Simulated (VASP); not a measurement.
# SiO2: convergence with the number of MPI ranks and speed settings

How sensitive are energy, pressure and forces of SiO2 to the number of MPI ranks and speed settings? The series runs use r2SCAN. The number of MPI ranks tried: 1 ranks; 2 ranks; 4 ranks; 8 ranks. The speed settings tried: KPAR = 1, NCORE = 1; KPAR = 1, NCORE = 2; KPAR = 1, NCORE = 8; KPAR = 2, NCORE = 1; KPAR = 2, NCORE = 4; KPAR = 8, NCORE = 1; LREAL = Auto; NSIM = 1; NSIM = 8; ALGO = Fast; ISYM = 0; PREC = Normal; LPLANE = .FALSE.. The start is a cell from a database of measured crystal structures.

Program: VASP 6.6.1. Level of theory: r2SCAN; plane waves and PAW (Si, O). Results are calculated unless marked as measured.

Report form: the programs' logs are mostly left out.

## 1. Set-up

Symmetry: P3_221, No. 154, trigonal system. The conventional cell has a = 4.916 Å, b = 4.916 Å, c = 5.408 Å, α = 90.00°, β = 90.00°, γ = 120.00°. Nearest to Si lie 4 O at 1.61 Å. Nearest to O lie 2 Si at 1.61 Å. Farther neighbours and most contacts between anions are not listed.

## 2. Number of MPI ranks: 1 ranks

The same run on more MPI ranks shows how well it scales. r2SCAN adds the kinetic-energy density, costs more than a GGA and is run with LASPH.

File INCAR:

```
SYSTEM = SiO2
PREC = Accurate
ENCUT = 520
EDIFF = 1E-06
NELM = 100
ISMEAR = -1
SIGMA = 0.05
LREAL = .FALSE.
ALGO = Normal
METAGGA = R2SCAN
LASPH = .TRUE.
NBANDS = 33
LORBIT = 11
LWAVE = .FALSE.
LCHARG = .FALSE.
ISIF = 2
```

File POSCAR:

```
SiO2
1.0
    4.9163600000      0.0000000000      0.0000000000
   -2.4581800000      4.2576926541      0.0000000000
    0.0000000000      0.0000000000      5.4084000000
Si O
3 6
Direct
    0.4697300000      0.0000000000      0.6666666667
    0.0000000000      0.4697300000      0.3333333333
    0.5302700000      0.5302700000      0.0000000000
    0.4135400000      0.2675800000      0.7855800000
    0.7324200000      0.1459600000      0.4522466667
    0.8540400000      0.5864600000      0.1189133333
    0.2675800000      0.4135400000      0.2144200000
    0.1459600000      0.7324200000      0.5477533333
    0.5864600000      0.8540400000      0.8810866667
```

File KPOINTS:

```
Automatic mesh
0
Gamma
6 6 5
0 0 0
```

Potentials, in the order of the species: Si and O (PBE family, release 64).

Run with:

```console
$ mpirun -np 1 vasp_std
```

The job ended after 7.7 min (1 MPI rank of AMD EPYC 7R43, shared host; peak memory 0.23 GiB).

The gap is read on the k-mesh alone, so it is an upper bound where the band edges lie off the mesh. The PAW data sets were made with PBE, which is usual practice but a small mismatch for other functionals.

This step gave:

```
electronic steps               : 13
electrons                      : 48
bands                          : 33
irreducible k points           : 27
symmetry operations            : 6
free energy (TOTEN)            : -89.4245 eV
Fermi energy                   : 1.751 eV
pressure                       : 1.652 GPa
metallic                       : no
valence top at k               : 0.3333, 0.3333, 0
conduction bottom at k         : 0, 0, 0
least direct gap at k          : 0, 0, 0
gap on the k-mesh              : 6.638 eV
least direct gap on the k-mesh : 6.956 eV
```

The series starts at -9.9361 eV an atom and 1.65 GPa, after 13 cycles in 7.7 min.

## 3. Number of MPI ranks: 2 ranks

Changes to INCAR since step 2:

```diff
@@ -15,2 +15,3 @@
 LCHARG = .FALSE.
+KPAR = 2
 ISIF = 2
```

POSCAR is that of step 2.

KPOINTS is that of step 2.

Run with:

```console
$ mpirun -np 2 vasp_std
```

The job ended after 4.1 min (2 MPI ranks; peak memory 0.48 GiB).

Against the first of the series the energy stays within 0.01 meV an atom and the pressure within 0.01 GPa, after 13 cycles in 4.1 min.

## 4. Number of MPI ranks: 4 ranks

Changes to INCAR since step 3:

```diff
@@ -15,3 +15,3 @@
 LCHARG = .FALSE.
-KPAR = 2
+KPAR = 4
 ISIF = 2
```

POSCAR is that of step 3.

KPOINTS is that of step 3.

Run with:

```console
$ mpirun -np 4 vasp_std
```

The job ended after 2.3 min (4 MPI ranks; peak memory 1 GiB).

Against the first of the series the energy stays within 0.01 meV an atom and the pressure within 0.01 GPa, after 13 cycles in 2.3 min.

## 5. Number of MPI ranks: 8 ranks

Changes to INCAR since step 4:

```diff
@@ -15,3 +15,3 @@
 LCHARG = .FALSE.
-KPAR = 4
+KPAR = 8
 ISIF = 2
```

POSCAR is that of step 4.

KPOINTS is that of step 4.

Run with:

```console
$ mpirun -np 8 vasp_std
```

Run time: 2 min. Hardware: 8 MPI ranks; peak memory 2.2 GiB.

Against the first of the series the energy stays within 0.01 meV an atom and the pressure within 0.01 GPa, after 13 cycles in 2 min.

## 6. The number of MPI ranks series as a table

This step: convergence of r2SCAN results with the layout; plane waves and PAW (VASP 6.6.1).

This step runs nothing: it gathers the runs above.

Differences are taken from the run with 1 ranks. Results of the series, by row:

```tsv
setting	status	energy less the reference (meV/atom)	pressure (GPa)	largest force difference (meV/Å)	gap (eV)	SCF cycles	wall time (s)
1 ranks	converged	0	1.652	0	6.638	13	459.1
2 ranks	converged	0	1.652	0	6.638	13	243.1
4 ranks	converged	0	1.652	0	6.638	13	137
8 ranks	converged	0	1.652	0	6.638	13	118
```

## 7. Speed settings: KPAR = 1, NCORE = 1

This step: r2SCAN; plane waves and PAW (Si, O) (VASP 6.6.1).

KPAR splits the ranks over k-points and NCORE shares a band among ranks; these and NSIM or LPLANE change the time, not the physics, while LREAL, PREC, ALGO and ISYM can move both.

Changes to INCAR since step 5:

```diff
@@ -15,3 +15,4 @@
 LCHARG = .FALSE.
-KPAR = 8
+KPAR = 1
+NCORE = 1
 ISIF = 2
```

POSCAR is that of step 5.

KPOINTS is that of step 5.

Run with:

```console
$ mpirun -np 8 vasp_std
```

Wall time 2.2 min (8 MPI ranks); peak memory 1 GiB.

Numbers from this step:

```
electronic steps  : 14
bands             : 40
Fermi energy      : 1.825 eV
pressure          : 1.661 GPa
gap on the k-mesh : 6.639 eV
```

The series starts at -9.9361 eV an atom and 1.66 GPa, after 14 cycles in 2.2 min.

## 8. Speed settings: KPAR = 1, NCORE = 2

Changes to INCAR since step 7:

```diff
@@ -16,3 +16,3 @@
 KPAR = 1
-NCORE = 1
+NCORE = 2
 ISIF = 2
```

POSCAR is that of step 7.

KPOINTS is that of step 7.

Run with:

```console
$ mpirun -np 8 vasp_std
```

Elapsed: 89 s, on 8 MPI ranks; peak memory 0.89 GiB; 12 min of CPU time.

Against the first of the series the energy stays within 0.01 meV an atom and the pressure within 0.01 GPa, after 13 cycles in 89 s.

## 9. Speed settings: KPAR = 1, NCORE = 8

Changes to INCAR since step 8:

```diff
@@ -16,3 +16,3 @@
 KPAR = 1
-NCORE = 2
+NCORE = 8
 ISIF = 2
```

POSCAR is that of step 8.

KPOINTS is that of step 8.

Run with:

```console
$ mpirun -np 8 vasp_std
```

Run time: 89 s. Hardware: 8 MPI ranks; peak memory 0.89 GiB; 12 min of CPU time.

Against the first of the series the energy stays within 0.01 meV an atom; the pressure moves by -0.01 GPa, after 13 cycles in 89 s.

## 10. Speed settings: KPAR = 2, NCORE = 1

Changes to INCAR since step 9:

```diff
@@ -15,4 +15,4 @@
 LCHARG = .FALSE.
-KPAR = 1
-NCORE = 8
+KPAR = 2
+NCORE = 1
 ISIF = 2
```

POSCAR is that of step 9.

KPOINTS is that of step 9.

Run with:

```console
$ mpirun -np 8 vasp_std
```

Elapsed: 77 s, on 8 MPI ranks; peak memory 1.3 GiB.

Against the first of the series the energy stays within 0.01 meV an atom and the pressure within 0.01 GPa, after 13 cycles in 77 s.

## 11. Speed settings: KPAR = 2, NCORE = 4

Changes to INCAR since step 10:

```diff
@@ -16,3 +16,3 @@
 KPAR = 2
-NCORE = 1
+NCORE = 4
 ISIF = 2
```

POSCAR is that of step 10.

KPOINTS is that of step 10.

Run with:

```console
$ mpirun -np 8 vasp_std
```

Wall time 70 s (8 MPI ranks); peak memory 1.2 GiB; 9.1 min of CPU time.

Against the first of the series the energy stays within 0.01 meV an atom; the pressure moves by -0.01 GPa, after 13 cycles in 70 s.

## 12. Speed settings: KPAR = 8, NCORE = 1

Changes to INCAR since step 11:

```diff
@@ -15,4 +15,4 @@
 LCHARG = .FALSE.
-KPAR = 2
-NCORE = 4
+KPAR = 8
+NCORE = 1
 ISIF = 2
```

POSCAR is that of step 11.

KPOINTS is that of step 11.

Run with:

```console
$ mpirun -np 8 vasp_std
```

Elapsed: 91 s, on 8 MPI ranks; peak memory 2.2 GiB; 12 min of CPU time.

Against the first of the series the energy stays within 0.01 meV an atom; the pressure moves by -0.01 GPa, after 13 cycles in 91 s.

## 13. Speed settings: LREAL = Auto

Changes to INCAR since step 12:

```diff
@@ -7,3 +7,3 @@
 SIGMA = 0.05
-LREAL = .FALSE.
+LREAL = Auto
 ALGO = Normal
@@ -16,3 +16,2 @@
 KPAR = 8
-NCORE = 1
 ISIF = 2
```

POSCAR is that of step 12.

KPOINTS is that of step 12.

Run with:

```console
$ mpirun -np 8 vasp_std
```

Run time: 2.2 min. Hardware: 8 MPI ranks; peak memory 2.1 GiB; 17 min of CPU time.

Against the first of the series the energy moves by -0.41 meV an atom and the pressure by -0.01 GPa, after 13 cycles in 2.2 min.

## 14. Speed settings: NSIM = 1

Changes to INCAR since step 13:

```diff
@@ -7,3 +7,3 @@
 SIGMA = 0.05
-LREAL = Auto
+LREAL = .FALSE.
 ALGO = Normal
@@ -17 +17,2 @@
 ISIF = 2
+NSIM = 1
```

POSCAR is that of step 13.

KPOINTS is that of step 13.

Run with:

```console
$ mpirun -np 8 vasp_std
```

Run time: 91 s. Hardware: 8 MPI ranks; peak memory 2 GiB.

Against the first of the series the energy stays within 0.01 meV an atom; the pressure moves by -0.01 GPa, after 13 cycles in 91 s.

## 15. Speed settings: NSIM = 8

Changes to INCAR since step 14:

```diff
@@ -17,2 +17,2 @@
 ISIF = 2
-NSIM = 1
+NSIM = 8
```

POSCAR is that of step 14.

KPOINTS is that of step 14.

Run with:

```console
$ mpirun -np 8 vasp_std
```

The job ended after 2.1 min (8 MPI ranks; peak memory 2.3 GiB).

Against the first of the series the energy stays within 0.01 meV an atom and the pressure within 0.01 GPa, after 13 cycles in 2.1 min.

## 16. Speed settings: ALGO = Fast

Changes to INCAR since step 15:

```diff
@@ -8,3 +8,3 @@
 LREAL = .FALSE.
-ALGO = Normal
+ALGO = Fast
 METAGGA = R2SCAN
@@ -17,2 +17 @@
 ISIF = 2
-NSIM = 8
```

POSCAR is that of step 15.

KPOINTS is that of step 15.

Run with:

```console
$ mpirun -np 8 vasp_std
```

Run time: 3.4 min. Hardware: 8 MPI ranks; peak memory 2.2 GiB; 27 min of CPU time.

Against the first of the series the energy stays within 0.01 meV an atom and the pressure within 0.01 GPa, after 16 cycles in 3.4 min.

## 17. Speed settings: ISYM = 0

Changes to INCAR since step 16:

```diff
@@ -8,3 +8,3 @@
 LREAL = .FALSE.
-ALGO = Fast
+ALGO = Normal
 METAGGA = R2SCAN
@@ -17 +17,2 @@
 ISIF = 2
+ISYM = 0
```

POSCAR is that of step 16.

KPOINTS is that of step 16.

Run with:

```console
$ mpirun -np 8 vasp_std
```

The job ended after 4.5 min (8 MPI ranks; peak memory 3.1 GiB; 36 min of CPU time).

Against the first of the series the energy stays within 0.01 meV an atom; the pressure moves by -0.01 GPa, after 13 cycles in 4.5 min.

## 18. Speed settings: PREC = Normal

Changes to INCAR since step 17:

```diff
@@ -1,3 +1,3 @@
 SYSTEM = SiO2
-PREC = Accurate
+PREC = Normal
 ENCUT = 520
@@ -17,2 +17 @@
 ISIF = 2
-ISYM = 0
```

POSCAR is that of step 17.

KPOINTS is that of step 17.

Run with:

```console
$ mpirun -np 8 vasp_std
```

The job ended after 55 s (8 MPI ranks; peak memory 1.5 GiB; 7.1 min of CPU time).

Against the first of the series the energy moves by -0.08 meV an atom and the pressure by +0.01 GPa, after 13 cycles in 55 s.

## 19. Speed settings: LPLANE off

Changes to INCAR since step 18:

```diff
@@ -1,3 +1,3 @@
 SYSTEM = SiO2
-PREC = Normal
+PREC = Accurate
 ENCUT = 520
@@ -17 +17,2 @@
 ISIF = 2
+LPLANE = .FALSE.
```

POSCAR is that of step 18.

KPOINTS is that of step 18.

Run with:

```console
$ mpirun -np 8 vasp_std
```

The job ended after 99 s (8 MPI ranks; peak memory 2.1 GiB).

Against the first of the series the energy stays within 0.01 meV an atom; the pressure moves by -0.01 GPa, after 13 cycles in 99 s.

## 20. The speed settings series as a table

This step: convergence of r2SCAN results with the speed; plane waves and PAW (VASP 6.6.1).

Derived from the runs above.

Differences are taken from the run with PREC = Normal. Results of the series, by row:

```tsv
setting	status	energy less the reference (meV/atom)	pressure (GPa)	largest force difference (meV/Å)	gap (eV)	SCF cycles	wall time (s)
KPAR = 1, NCORE = 1	converged	0.0808	1.661	1.615	6.639	14	134
KPAR = 1, NCORE = 2	converged	0.08081	1.658	1.42	6.638	13	89
KPAR = 1, NCORE = 8	converged	0.08081	1.652	1.41	6.638	13	89
KPAR = 2, NCORE = 1	converged	0.08081	1.658	1.42	6.638	13	77
KPAR = 2, NCORE = 4	converged	0.08081	1.652	1.41	6.638	13	70
KPAR = 8, NCORE = 1	converged	0.08081	1.652	1.41	6.638	13	91
LREAL = Auto	converged	-0.3341	1.653	3.365	6.638	13	130
NSIM = 1	converged	0.08081	1.649	1.378	6.638	13	91
NSIM = 8	converged	0.08079	1.657	1.674	6.639	13	129
ALGO = Fast	converged	0.08086	1.656	1.371	6.639	16	205.1
ISYM = 0	converged	0.0808	1.653	1.858	6.638	13	272.1
PREC = Normal	converged	0	1.667	0	6.639	13	55
LPLANE = .FALSE.	converged	0.08081	1.652	1.41	6.638	13	99
```

## 21. Outcome

```yaml
wall_time_from_fewest_to_most_ranks: 7.7 min to 2 min
fastest_of_the_speed_settings: PREC = Normal (55 s)
slowest_of_the_speed_settings: ISYM = 0 (4.5 min)
spread_of_the_pressure_over_the_speed_settings: 0.0181 GPa
spread_of_the_energy_over_the_speed_settings: 0.415 meV/atom
```

**Reading.** On 8 ranks the run uses the cores at 49 % of the efficiency of 1. Among the speed settings, LREAL = Auto moves the energy most against PREC = Normal (-0.3 meV an atom, 3.4 meV/Å in forces), and NSIM = 1 the pressure (-0.02 GPa). No setting beats the 55 s of PREC = Normal by a fifth or more; the slowest converged run is ISYM = 0, at 4.5 min. On a shared host such times are rough. Going from 1 ranks to 8 ranks shortens the run by a factor of 3.9; on a shared host such times are rough.

[Lines on the potential files, build, host, timing and source positions are cut from VASP's logs without a mark.]

[Logs are printed without paths, hosts, clocks, repeated set-up lines and the standing remarks that a program may print on its own settings, such as how far it seeks lower states.]

[Hosts, paths, dates, database ids (printed as entryN), source tags and the programs' standing remarks are cut or masked in the printed files.]

[A measured line is paired with the nearest computed mode of its activity, which favours agreement.]

[In band tables of VASP the shares of atoms and orbitals are scaled to a sum of 1 inside the atoms' spheres.]
